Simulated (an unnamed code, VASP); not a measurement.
# TlCl: VASP beside the unnamed code, part 2 of 2

Aim: how closely do two programs agree when they are given the same cell, functional and k mesh?  The cell comes out of the VASP series on this material, whose earlier steps may have relaxed, scaled or displaced it; both programs get it as it stands.

VASP 6.6.1 and the unnamed code.

So far. Step 3 (VASP: band structure, LDA, spin-orbit coupling): VASP adds spin-orbit coupling inside the spheres on scalar-relativistic partial waves, which describe the 6p1/2 states imperfectly, so such gaps can be off by a tenth of an eV or more.

## Step 4: Side by side

Known differences besides the PAW data sets themselves: spin-orbit coupling enters by fully relativistic files in the unnamed code and inside the spheres in VASP; the two LDA forms differ slightly; the cutoff is 420 eV in the unnamed code and 400 eV in VASP; the unnamed code makes its cores anew for this functional, VASP keeps those of its LDA data sets. Total energies have different zeros and are not compared.

Compared:

```csv
quantity,unnamed code,VASP,difference
pressure (GPa),-2.71,-2.70,-0.01
gap over the path points (eV),1.954,1.989,-0.035
```

Levels at points of the path, from each program's valence-band top (eV; 8 filled, then empty):

```csv
k (reciprocal lattice),unnamed code,VASP
0.000 0.000 0.000,-4.13 -4.13 -1.95 -1.95 -1.77 -1.77 -1.77 -1.77 5.20 5.20 7.36 7.36 7.36 7.36,-4.12 -4.12 -1.96 -1.96 -1.79 -1.79 -1.79 -1.79 5.37 5.37 7.35 7.35 7.35 7.35
0.167 0.000 0.167,-4.42 -4.42 -2.01 -2.01 -1.87 -1.87 -1.15 -1.15 4.04 4.04 5.87 5.87 6.68 6.68,-4.42 -4.42 -2.02 -2.02 -1.89 -1.89 -1.16 -1.16 4.13 4.13 5.90 5.90 6.67 6.67
0.333 0.000 0.333,-4.37 -4.37 -2.26 -2.26 -2.10 -2.10 -1.66 -1.66 3.73 3.73 5.54 5.54 6.45 6.45,-4.37 -4.37 -2.27 -2.27 -2.12 -2.12 -1.66 -1.66 3.79 3.79 5.59 5.59 6.43 6.43
0.500 0.000 0.500,-3.62 -3.62 -3.12 -3.12 -2.38 -2.38 -2.23 -2.23 4.45 4.45 5.70 5.70 6.24 6.24,-3.61 -3.61 -3.13 -3.13 -2.40 -2.40 -2.25 -2.25 4.52 4.52 5.72 5.72 6.22 6.22
0.500 0.083 0.583,-3.84 -3.84 -3.06 -3.06 -2.37 -2.37 -1.91 -1.91 4.34 4.34 5.37 5.37 5.84 5.84,-3.83 -3.83 -3.08 -3.08 -2.39 -2.39 -1.93 -1.93 4.42 4.42 5.36 5.36 5.82 5.82
0.500 0.183 0.683,-4.15 -4.15 -2.88 -2.88 -2.55 -2.55 -1.15 -1.15 3.90 3.90 4.99 4.99 5.18 5.18,-4.15 -4.15 -2.90 -2.90 -2.57 -2.57 -1.16 -1.16 3.98 3.98 4.97 4.97 5.16 5.16
0.500 0.250 0.750,-4.22 -4.22 -2.75 -2.75 -2.69 -2.69 -0.92 -0.92 3.70 3.70 4.90 4.90 5.08 5.08,-4.22 -4.22 -2.76 -2.76 -2.71 -2.71 -0.93 -0.93 3.79 3.79 4.89 4.89 5.06 5.06
0.450 0.300 0.750,-4.25 -4.25 -2.83 -2.83 -2.47 -2.47 -1.04 -1.04 3.73 3.73 4.85 4.85 5.23 5.23,-4.25 -4.25 -2.84 -2.84 -2.49 -2.49 -1.05 -1.05 3.81 3.81 4.84 4.84 5.21 5.21
0.408 0.342 0.750,-4.29 -4.29 -2.88 -2.88 -2.19 -2.19 -1.26 -1.26 3.76 3.76 4.81 4.81 5.45 5.45,-4.29 -4.29 -2.89 -2.89 -2.20 -2.20 -1.27 -1.27 3.83 3.83 4.80 4.80 5.45 5.45
0.350 0.350 0.700,-4.45 -4.45 -2.80 -2.80 -1.97 -1.97 -1.12 -1.12 3.47 3.47 4.71 4.71 5.38 5.38,-4.45 -4.45 -2.82 -2.82 -1.99 -1.99 -1.12 -1.12 3.53 3.53 4.71 4.71 5.38 5.38
```

Among the levels compared (up to four filled and three empty ones at each point), filled levels agree within 23 meV and empty ones within 169 meV. The unnamed code's pressure holds a Pulay correction of 0.02 GPa; VASP's holds none.

## Step 5: Further runs

An all-electron run, which needs no data sets, serves as referee.

```csv
run,difference in gap over the path points (eV)
as above,-0.035
The unnamed code's all-electron LAPW method,-0.036
```

The further unnamed-code run took 99 s on 2 threads of Arm Neoverse N1, shared host.

## Step 6: VASP: single point, LDA, spin-orbit coupling

With cell and atoms fixed, the geometry can't cause a difference; cores, projectors, grids and the points listed under the comparison can.

Contents of INCAR:

```
SYSTEM = TlCl
PREC = Accurate
ENCUT = 400
EDIFF = 1E-08
NELM = 100
ISMEAR = 0
SIGMA = 0.02
LREAL = .FALSE.
ALGO = Normal
GGA = CA
LNONCOLLINEAR = .TRUE.
MAGMOM = 0 0 0 0 0 0
NBANDS = 32
GGA_COMPAT = .FALSE.
LASPH = .TRUE.
LSORBIT = .TRUE.
LORBIT = 11
LWAVE = .FALSE.
LCHARG = .FALSE.
KPAR = 4
```

Contents of POSCAR:

```
TlCl
1.0
    0.0000000000      3.2195510000      3.2195510000
    3.2195510000      0.0000000000      3.2195510000
    3.2195510000      3.2195510000      0.0000000000
Tl Cl
1 1
Direct
    0.0000000000      0.0000000000      0.0000000000
    0.5000000000      0.5000000000      0.5000000000
```

Contents of KPOINTS:

```
Automatic mesh
0
Gamma
8 8 8
0 0 0
```

Contents of KPOINTS_OPT:

```
points round the band edges
26
Reciprocal
  0.5000000000   0.0000000000   0.0000000000 1
  0.5000000000   0.0000000000   0.0000000000 1
  0.5000000000  -0.0040992596  -0.0040992596 1
  0.5000000000   0.0040992596   0.0040992596 1
  0.4959007404   0.0000000000  -0.0040992596 1
  0.5040992596   0.0000000000   0.0040992596 1
  0.4959007404  -0.0040992596   0.0000000000 1
  0.5040992596   0.0040992596   0.0000000000 1
  0.5000000000  -0.0153722237  -0.0153722237 1
  0.5000000000   0.0153722237   0.0153722237 1
  0.4846277763   0.0000000000  -0.0153722237 1
  0.5153722237   0.0000000000   0.0153722237 1
  0.4846277763  -0.0153722237   0.0000000000 1
  0.5153722237   0.0153722237   0.0000000000 1
  0.5000000000  -0.0040992596  -0.0040992596 1
  0.5000000000   0.0040992596   0.0040992596 1
  0.4959007404   0.0000000000  -0.0040992596 1
  0.5040992596   0.0000000000   0.0040992596 1
  0.4959007404  -0.0040992596   0.0000000000 1
  0.5040992596   0.0040992596   0.0000000000 1
  0.5000000000  -0.0153722237  -0.0153722237 1
  0.5000000000   0.0153722237   0.0153722237 1
  0.4846277763   0.0000000000  -0.0153722237 1
  0.5153722237   0.0000000000   0.0153722237 1
  0.4846277763  -0.0153722237   0.0000000000 1
  0.5153722237   0.0153722237   0.0000000000 1
```

PAW data sets: Tl_d and Cl (LDA family, release 64).

On the command line:

```
$ mpirun -np 4 vasp_ncl
```

Numbers of over 12 decimals in the logs are rounded to 6 here.

The program printed:

```text
[... set-up lines as in an earlier step ...]
 entering main loop
       N       E                     dE             d eps       ncg     rms          rms(c)
[... 12 cycles as in an earlier step ...]
DAV:  13    -0.708130563937E+01   -0.22851E-08   -0.28280E-06  2216   0.963E-03    0.725E-03
DAV:  14    -0.708130563932E+01    0.45020E-10   -0.16349E-06  2224   0.801E-03    0.114E-03
DAV:  15    -0.708130559861E+01    0.40716E-07   -0.18749E-07  2168   0.246E-03    0.110E-03
DAV:  16    -0.708130558928E+01    0.93303E-08   -0.96582E-08  2152   0.180E-03
   1 F= -.70813056E+01 E0= -.70813056E+01  d E =-.438185E-16  mag=    -0.0000    -0.0000    -0.0000
 Start KPOINTS_OPT (optional k-point list driver)
k-point batch [1-26\26]
       N       E                     dE             ncg
DAV:   1    -0.363290979487E+03   -0.12061E+05     1768
DAV:   2    -0.282605427044E+04   -0.24628E+04     1944
DAV:   3    -0.296883254056E+04   -0.14278E+03     2008
DAV:   4    -0.297022030156E+04   -0.13878E+01     1992
[...]
DAV:   8    -0.297024420960E+04   -0.74074E-06     2024
DAV:   9    -0.297024420963E+04   -0.30780E-07     1896
DAV:  10    -0.297024420963E+04   -0.18345E-08     1416
```

Hardware: 4 MPI ranks of Intel Xeon 6975P-C (Granite Rapids), shared host.

Parts of OUTCAR (step 6):

```text
  Total       -1.1243875     -1.1243875     -1.1243875     -0.0000000     -0.0000000     -0.0000000
  in kB      -26.9904832    -26.9904832    -26.9904832     -0.0000000     -0.0000000     -0.0000000
  external PRESSURE =     -26.9904832 kB  Pullay stress =       0.0000000 kB

 POSITION                                       TOTAL-FORCE (eV/Angst)
 -----------------------------------------------------------------------------------
      0.00000      0.00000      0.00000         0.000000     -0.000000      0.000000
      3.21955      3.21955      3.21955         0.000000      0.000000     -0.000000
 -----------------------------------------------------------------------------------
    total drift:                                0.000000      0.000000      0.000000

  FREE ENERGIE OF THE ION-ELECTRON SYSTEM (eV)
  ---------------------------------------------------
  free  energy   TOTEN  =        -7.0813055893 eV

  energy  without entropy=       -7.0813055893  energy(sigma->0) =       -7.08130559

 magnetization (x)
# of ion       s       p       d       tot
------------------------------------------
    1       -0.000   0.000   0.000  -0.000
    2        0.000   0.000   0.000   0.000
--------------------------------------------------
tot         -0.000   0.000   0.000  -0.000

 magnetization (y)
# of ion       s       p       d       tot
------------------------------------------
    1        0.000   0.000   0.000   0.000
    2        0.000   0.000   0.000   0.000
--------------------------------------------------
tot          0.000   0.000   0.000   0.000

 magnetization (z)
# of ion       s       p       d       tot
------------------------------------------
    1        0.000   0.000   0.000   0.000
    2       -0.000   0.000   0.000   0.000
--------------------------------------------------
tot         -0.000   0.000   0.000   0.000

[... 2 parts as in an earlier step ...]

[... 1 further part left out ...]
[key lines of the parts left out:]
E-fermi :   1.4306
```

The run ends at a pressure of -2.70 GPa.

## Step 7: unnamed code: single point, LDA, spin-orbit coupling

The same cell, functional (in two slightly different forms), mesh and smearing now go to the unnamed code, which takes its cutoff from its data sets.

The cell comes out of the VASP series on this material, whose earlier steps may have relaxed, scaled or displaced it; both programs get it as it stands.

Contents of input.yaml:

```yaml
crystal:
  lattice:
    - [0.0, 3.219551, 3.219551]
    - [3.219551, 0.0, 3.219551]
    - [3.219551, 3.219551, 0.0]
  atoms:
    - { symbol: Tl, position: [0.0, 0.0, 0.0] }
    - { symbol: Cl, position: [0.5, 0.5, 0.5] }
hamiltonian:
  xc: lda
  pseudopotentials: { kind: paw_fr }
magnetization:
  noncollinear: true
  spin_orbit: true
kpoints:
  mp_grid: { grid: [8, 8, 8] }
scf:
  occupations: { method: gaussian, width: 0.02 }
  n_extra_bands: 8
output:
  forces: true
  stress: true
  eigenvalues: true
  write_density: true
  write_potential: true
  elf: true
  volumetric_format: npy
```

On the command line:

```
$ dft run input.yaml --threads 2 --pin off --max-ram 4608MiB --backend cpu --events-out ev --progress --plain --runs-dir out
```

The program printed:

```text
[...]
Crystal: 2 atoms, lattice volume = 66.745 Å³
Basis set: ecut = 420 eV, 1291 PW (Γ)
Bands: 28, of which v1, the nominal top of the filled ones, is band 20 counted from 1 (19 counted from 0)
Symmetry: 48 space group operations + 48 with time reversal
[...]
k-points: 29 of 512
[...]
k-point 0: bands = [... 16 lower, 1.5821, 1.5821, 1.5821, 1.5821, 8.5522, 8.5522, 10.7145, 10.7145, ... 4 higher]
  k-point 1: bands = [... 16 lower, 1.6025, 1.6025, 1.8129, 1.8129, 8.0269, 8.0269, 9.6124, 9.6124, ... 4 higher]
  k-point 2: bands = [... 16 lower, 1.6544, 1.6544, 2.3891, 2.3891, 6.8926, 6.8926, 8.4233, 8.4233, ... 4 higher]
  k-point 28: bands = [... 16 lower, 0.6621, 0.6621, 2.4283, 2.4283, 7.0533, 7.0533, 8.2504, 8.2504, ... 4 higher]
[key lines of the parts left out:]
SCF converged after 7 iterations
Magnetization: |M| = 0.0000 μB,  M = (+0.0000, +0.0000, +0.0000) μB
Free energy (F): -12226.325029 eV
Fermi energy:    4.327331 eV
P = ⅓ Tr σ = -2.7138 GPa (-27.138 kbar)
```

It took 12 s on 2 threads of Arm Neoverse N1, shared host; peak memory 0.45 GiB; 22 s of CPU time.

The run ends at a pressure of -2.71 GPa.

## Step 8: Differences

Both answers:

```csv
quantity,unnamed code,VASP,difference
pressure (GPa),-2.71,-2.70,-0.01
gap on the k mesh (eV),1.954,1.989,-0.035
```

The unnamed code's pressure holds a Pulay correction of 0.02 GPa; VASP's holds none.

## Step 9: Looking for the cause

An all-electron run, which needs no data sets, serves as referee.

```csv
run,difference in gap on the k mesh (eV)
as above,-0.035
The unnamed code's all-electron LAPW method,-0.035
```

The further unnamed-code run took 70 s on 2 threads of Arm Neoverse N1, shared host.

## Step 10: Outcome

```
difference in gap over the path points (band structure, LDA, spin-orbit coupling) : -0.035 eV
difference in gap on the k mesh (single point, LDA, spin-orbit coupling)          : -0.035 eV
```

The difference in gap over the path points is -0.035 eV (band structure, LDA, spin-orbit coupling), within the 0.08 eV picked in this series as the mark of a large difference. For band structure, LDA, spin-orbit coupling: no further run halves the difference in gap over the path points; only the unnamed code's side was varied. The all-electron run, which needs no data set, lies 0.036 eV from VASP and 1.0e-3 eV from the unnamed code's PAW result, so it sides with the unnamed code. For single point, LDA, spin-orbit coupling: no further run halves the difference in gap on the k mesh; only the unnamed code's side was varied. The all-electron run, which needs no data set, lies 0.035 eV from VASP and 9.6e-4 eV from the unnamed code's PAW result, so it sides with the unnamed code. 3 further runs on this material are not shown. How closely two codes agree says nothing of how well the functional describes the real material.

[Lines on the potential files, build, host, timing and source positions are cut from VASP's logs without a mark.]

[Logs are printed without paths, hosts, clocks, repeated set-up lines and the standing remarks that a program may print on its own settings, such as how far it seeks lower states.]

[Hosts, paths, dates, database ids (printed as entryN), source tags and the programs' standing remarks are cut or masked in the printed files.]
